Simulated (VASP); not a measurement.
# Ga3Cu (Pm-3m) in VASP: relaxation of volume and atoms at fixed shape with PBEsol

Aim: the relaxation of volume and atoms at fixed shape of Ga3Cu with PBEsol.

Program: VASP 6.6.1. These are calculated values, not measurements. Logs are shortened: lines on timing, memory, paths and dates and some standing lists are left out, and cuts for length are marked.

## (1) The cell of the first run

Symmetry: Pm-3m, No. 221, cubic system. The conventional cell has a = 4.035 Å, b = 4.035 Å, c = 4.035 Å, α = 90.00°, β = 90.00°, γ = 90.00°. Within 3.8 Å of Ga (site symmetry 4/mmm) lie 8 Ga at 2.85 Å and 4 Cu at 2.85 Å. Within 3.8 Å of Cu (site symmetry m-3m) lie 12 Ga at 2.85 Å.

## (2) Relaxation of volume and atoms at fixed shape, PBEsol

The input, INCAR:

```
PREC     = Accurate       # precision mode
ENCUT    = 600            # plane-wave cutoff, eV
EDIFF    = 1E-7           # SCF threshold, eV
ISMEAR   = -1             # smearing method
SIGMA    = 0.05           # smearing width, eV
LREAL    = F              # projectors in reciprocal space
LASPH    = T              # aspherical terms in the spheres
NELM     = 120            # most SCF steps
ALGO     = Normal         # electronic algorithm
ISIF     = 8              # what is computed and relaxed
LWAVE    = F              # write WAVECAR
LCHARG   = F              # write CHGCAR
GGA      = PS             # functional
IBRION   = 2              # ionic algorithm
NSW      = 80             # ionic steps
EDIFFG   = -0.01          # ionic threshold
GGA_COMPAT= F            
NELMIN   = 4
```

The input, KPOINTS:

```
regular mesh
0
Gamma
  4 4 4
```

The input, POSCAR:

```
Ga3Cu
1.0
    4.0353330000      0.0000000000      0.0000000000
    0.0000000000      4.0353330000      0.0000000000
    0.0000000000      0.0000000000      4.0353330000
Ga Cu
3 1
Direct
    0.0000000000      0.5000000000      0.5000000000
    0.5000000000      0.0000000000      0.5000000000
    0.5000000000      0.5000000000      0.0000000000
    0.0000000000      0.0000000000      0.0000000000
```

Potentials or basis: VASP PAW PBE potentials, release 64 (Ga_d, Cu).

Launch:

```bash
> cat potpaw_PBE.64/Ga_d/POTCAR potpaw_PBE.64/Cu/POTCAR > POTCAR
> mpirun -np 1 vasp_std > vasp.out
```

OUTCAR:

```text
PREC = Accurate
   ENCUT = 600
   EDIFF = 1E-7
   ISMEAR = -1
   LREAL = F
   LASPH = T
   NELM = 120
   ISIF = 8
   GGA = PS
   IBRION = 2
   NSW = 80
   EDIFFG = -0.01
   NELMIN = 4

 ion  position               nearest neighbor table
   1  0.000  0.500  0.500-   2 2.85   3 2.85   4 2.85   3 2.85   4 2.85   2 2.85   4 2.85   4 2.85
                             2 2.85   3 2.85   3 2.85   2 2.85
   2  0.500  0.000  0.500-   1 2.85   3 2.85   4 2.85   3 2.85   4 2.85   1 2.85   3 2.85   3 2.85
                             1 2.85   4 2.85   4 2.85   1 2.85
   3  0.500  0.500  0.000-   1 2.85   2 2.85   4 2.85   1 2.85   2 2.85   2 2.85   4 2.85   2 2.85
                             1 2.85   4 2.85   1 2.85   4 2.85
   4  0.000  0.000  0.000-   1 2.85   2 2.85   3 2.85   1 2.85   2 2.85   1 2.85   3 2.85   1 2.85
                             2 2.85   3 2.85   2 2.85   3 2.85

  LATTYP: Found a simple cubic cell.
 ALAT       =     4.0353330000

  Lattice vectors:

 A1 = (   4.0353330000,   0.0000000000,   0.0000000000)
 A2 = (   0.0000000000,   4.0353330000,   0.0000000000)
 A3 = (   0.0000000000,   0.0000000000,   4.0353330000)

Analysis of symmetry for initial positions (statically):
=====================================================================
 Subroutine PRICEL returns:
 Original cell was already a primitive cell.

 Routine SETGRP: Setting up the symmetry group for a
 simple cubic supercell.

 Subroutine GETGRP returns: Found 48 space group operations
 (whereof 48 operations were pure point group operations)
 out of a pool of 48 trial point group operations.

The static configuration has the point symmetry O_h .

Analysis of symmetry for dynamics (positions and initial velocities):
=====================================================================
 Subroutine PRICEL returns:
 Original cell was already a primitive cell.

 Routine SETGRP: Setting up the symmetry group for a
 simple cubic supercell.

 Subroutine GETGRP returns: Found 48 space group operations
 (whereof 48 operations were pure point group operations)
 out of a pool of 48 trial point group operations.

The dynamic configuration has the point symmetry O_h .

 Subroutine INISYM returns: Found 48 space group operations
 (whereof 48 operations are pure point group operations),
 and found     1 'primitive' translations

----------------------------------------------------------------------------------------

                                     Primitive cell

  volume of cell :      65.7110

  direct lattice vectors                    reciprocal lattice vectors
     4.035333000  0.000000000  0.000000000     0.247811023  0.000000000  0.000000000
     0.000000000  4.035333000  0.000000000     0.000000000  0.247811023  0.000000000
[... 67 lines left out ...]
   ICHARG =      2    charge: 1-file 2-atom 10-const
   ISPIN  =      1    spin polarized calculation?
   LNONCOLLINEAR =      F non collinear calculations
   LSORBIT =      F    spin-orbit coupling
   LASPH  =      T    aspherical Exc in radial PAW
   ENCUT  =  600.0 eV  44.10 Ry    6.64 a.u.   8.06  8.06  8.06*2*pi/ulx,y,z
   NELM   =    120;   NELMIN=  4; NELMDL= -5     # of ELM steps
   EDIFF  = 0.1E-06   stopping-criterion for ELM
   LREAL  =      F    real-space projection
   EDIFFG = -.1E-01   stopping-criterion for IOM
   NSW    =     80    number of steps for IOM
   IBRION =      2    ionic relax: 0-MD 1-quasi-New 2-CG
   NFREE  =      1    steps in history (QN), initial steepest desc. (CG)
   ISIF   =      8    stress and relaxation
   ISYM   =      2    0-nonsym 1-usesym 2-fastsym
   POTIM  = 0.5000    time-step for ionic-motion
   TEBEG  =    0.0;   TEEND  =   0.0 temperature during run
   PSTRESS=    0.0 pullay stress
   NELECT =      50.0000    total number of electrons
   NUPDOWN=      -1.0000    fix difference up-down
   EMIN   =  10.00;   EMAX   =-10.00  energy-range for DOS
   EFERMI =   0.00;   METHOD = LEGACY
   ISMEAR =    -1;   SIGMA  =   0.05  broadening in eV -4-tet -1-fermi 0-gaus
   EFERMI_NEDOS =   21; number of points for ismear=-14 and -15
   IALGO  =     38    algorithm
   IMIX   =      4    mixing-type and parameters
     AMIX     =   0.40;   BMIX     =  1.00
     AMIX_MAG =   1.60;   BMIX_MAG =  1.00
  volume/ion in A,a.u.               =      16.43       110.86
  Fermi-wavevector in a.u.,A,eV,Ry     =   1.494579  2.824344 30.392224  2.233765
  Thomas-Fermi vector in A             =   2.606833
   LORBIT       =      0    0 simple, 1 ext, 2 COOP (PROOUT), +10 PAW based schemes
   GGA     = PS    functional components
   LHFCALC =     F    Hartree Fock is set to
   AEXX    =    0.0000 exact exchange contribution
   IVDW    =     0    specifies the selected vdW correction
   LEPSILON=     F    determine dielectric tensor
   LRPA    =     F    only Hartree local field effects (RPA)
 conjugate gradient relaxation of ions
 non-spin polarized calculation
  energy-cutoff  :      600.00
  volume of cell :       65.71
 maximum number of plane-waves:      2272
   NGX = 17   NGY = 17   NGZ = 17

--------------------------------------- Ionic step        1  -------------------------------------------

 number of electron      50.0000057 magnetization

 Free energy of the ion-electron system (eV)
  ---------------------------------------------------
  ext. energy  EPLUGINS =         0.00000000
  ---------------------------------------------------
  free energy    TOTEN  =       -14.10882264 eV

  energy without entropy =      -14.10238335  energy(sigma->0) =      -14.10560300

------------------------ aborting loop because EDIFF is reached ----------------------------------------

  FORCE on cell =-STRESS in cart. coord.  units (eV):
  Direction    XX          YY          ZZ          XY          YZ          ZX
  --------------------------------------------------------------------------------------
  -------------------------------------------------------------------------------------
  Total       -1.1905388     -1.1905388     -1.1905388      0.0000000      0.0000000     -0.0000000
  in kB      -29.0279246    -29.0279246    -29.0279246      0.0000000      0.0000000     -0.0000000
  external PRESSURE =     -29.0279246 kB  Pullay stress =       0.0000000 kB
[... 63 lines left out ...]
--------------------------------------- Ionic step        3  -------------------------------------------

 number of electron      50.0000005 magnetization

 Free energy of the ion-electron system (eV)
  ---------------------------------------------------
  ext. energy  EPLUGINS =         0.00000000
  ---------------------------------------------------
  free energy    TOTEN  =       -14.13280284 eV

  energy without entropy =      -14.12637634  energy(sigma->0) =      -14.12958959

 E-fermi :   7.0194     XC(G=0): -11.8892

 val. band max:        6.3274686943   @ k =   0.2500   0.2500   0.0000
 cond. band min:       7.1664086685   @ k =   0.2500   0.2500   0.2500
 fundamental gap:      0.8389399742
 Fermi energy:         7.0193705033

 k-point     1 :       0.0000    0.0000    0.0000
  band No.  band energies     occupation
      1      -8.5496      2.00000
      2      -8.5001      2.00000
      3      -8.5001      2.00000
      4      -8.5001      2.00000
      5      -8.3438      2.00000
      6      -8.3438      2.00000
[... 350 lines left out ...]
  FREE ENERGIE OF THE ION-ELECTRON SYSTEM (eV)
  ---------------------------------------------------
  free  energy   TOTEN  =       -14.1328028432 eV

  energy  without entropy=      -14.1263763412  energy(sigma->0) =      -14.12958959

 reached required accuracy - stopping structural energy minimisation
```

CONTCAR:

```text
Ga3Cu
   1.00000000000000
     3.9820747735281268    0.0000000000000000    0.0000000000000000
     0.0000000000000000    3.9820747735281268    0.0000000000000000
     0.0000000000000000    0.0000000000000000    3.9820747735281268
  Ga              Cu
     3     1
Direct
     0.0000000000000000    0.5000000000000000    0.5000000000000000
     0.5000000000000000    0.0000000000000000    0.5000000000000000
     0.5000000000000000    0.5000000000000000    0.0000000000000000
     0.0000000000000000    0.0000000000000000    0.0000000000000000

  0.00000000E+00  0.00000000E+00  0.00000000E+00
  0.00000000E+00  0.00000000E+00  0.00000000E+00
  0.00000000E+00  0.00000000E+00  0.00000000E+00
  0.00000000E+00  0.00000000E+00  0.00000000E+00
```

Run time: 62 s. Hardware: 1 thread of Intel Xeon 8481C, shared host; peak memory 0.19 GiB.

What came out:

```
Free energy                           : -14.1328 eV
Relaxed volume                        : 15.79 Å³/atom
Relaxed cell                          : a = 3.982 Å, b = 3.982 Å, c = 3.982 Å, α = 90.00°, β = 90.00°, γ = 90.00°
Space group after relaxing (to 0.1 Å) : Pm-3m (No. 221)
Energy gained by relaxing             : 6.0 meV/atom
Ionic steps                           : 3
Pressure after relaxing               : 0.0 GPa
Band gap on the k mesh                : zero (bands 25 and 26 overlap by 4.34 eV)
```

The path:
```
step  energy change (eV)  largest force (eV/Å)  pressure (GPa)  volume (Å³)
   1              0.0000                0.0000           -2.90        65.71
   2             -0.0238                0.0000            0.28        62.92
   3             -0.0240                0.0000            0.00        63.14
```

Final structure:
```
Ga Cu
1.0
     3.98207    0.00000    0.00000
     0.00000    3.98207    0.00000
     0.00000    0.00000    3.98207
Ga Cu
3 1
Direct
  0.00000 0.50000 0.50000
  0.50000 0.00000 0.50000
  0.50000 0.50000 0.00000
  0.00000 0.00000 0.00000
```

Levels at points of the mesh, in eV from the Fermi level:
```
           k point  band 21  band 22  band 23  band 24  band 25  band 26  band 27  band 28  band 29  band 30
(0.00, 0.00, 0.00)    -3.38    -2.72    -2.72    -2.72    -0.91    -0.91     0.54     5.55     5.55     5.55
(0.50, 0.00, 0.00)    -3.37    -3.28    -0.89     0.17     0.17     0.63     0.63     1.68     1.90     2.55
(0.50, 0.50, 0.00)    -3.67    -3.28    -3.13    -2.97     1.93     2.42     2.98     2.98     3.10     3.10
(0.50, 0.50, 0.50)    -4.12    -4.12    -3.25    -3.25    -2.40    -2.40    -2.40    -1.53    11.21    11.21
```

Caveat: the k points lie up to 0.39 Å⁻¹ apart in the final cell, too coarse for converged energies and pressures of a metal; the PAW data sets were made with another functional, which shifts forces and pressure a little.

The gap in the log of VASP goes by the Fermi energy; the results here count the filled bands.